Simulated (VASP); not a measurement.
A run of VASP 6.6.1 is set up as follows.

INCAR

```
SYSTEM = Rb4Te2O5
ALGO = Fast
EDIFF = 1E-7
ENCUT = 520
GGA = PE
ISIF = 2
ISMEAR = -1
LASPH = .True.
LCHARG = .False.
LREAL = .False.
LWAVE = .False.
NBANDS = 50
NELM = 60
PREC = Accurate
SIGMA = 0.05
```

File KPOINTS:

```
k-points
0
Gamma
  3 3 2
  0 0 0
```

The input POSCAR:

```
Rb4Te2O5
1.0
    0.0000002900      6.4748610000      0.0000000000
    5.6155428600     -3.2374307500      0.0000000000
    0.0000000000      0.0000000000     -7.4840600000
Te Rb O
2 4 5
Direct
    0.3305526171      0.6510991004      0.6802090042
    0.6629174059      0.3225477666      0.3726385144
    0.6654864686      0.3227742806      0.8940266379
    0.3367684961      0.6720388387      0.1681340075
   -0.0010102346     -0.0217815094      0.5268243440
   -0.0055547969     -0.0133292542      0.0274683795
   -0.2487157106      0.6194694189      0.2690760095
    0.1073876363      0.7192629581      0.8016472343
    0.3838313931      0.1317322131      0.2418589643
    0.8790046283      0.2500479081      0.2613731050
    0.6214491059      0.8614666365      0.8067658463
```

Potentials or basis: VASP PAW PBE potentials, release 64 (Te, Rb_sv, O).

Launch:

```bash
$ cat potpaw_PBE.64/Te/POTCAR potpaw_PBE.64/Rb_sv/POTCAR potpaw_PBE.64/O/POTCAR > POTCAR
$ mpirun -np 1 vasp_std > vasp.out
```

(1) What does it give for the largest force?

(2) Predict the pressure.

(3) What does it give for the band gap on the k mesh?

Results:

(1) 0.130 eV/Å.

(2) 1.3 GPa.

(3) 1.74 eV, indirect (least direct gap 1.77 eV).

Caveat: spin-orbit coupling is left out, which moves the levels of the heavy elements.

Timing: the PBE single point behind this (11 atoms in its input) took 9.8 min of wall time on one MPI rank of Intel Xeon Platinum 8375C (Ice Lake). The host was shared with other jobs, which can slow a run.
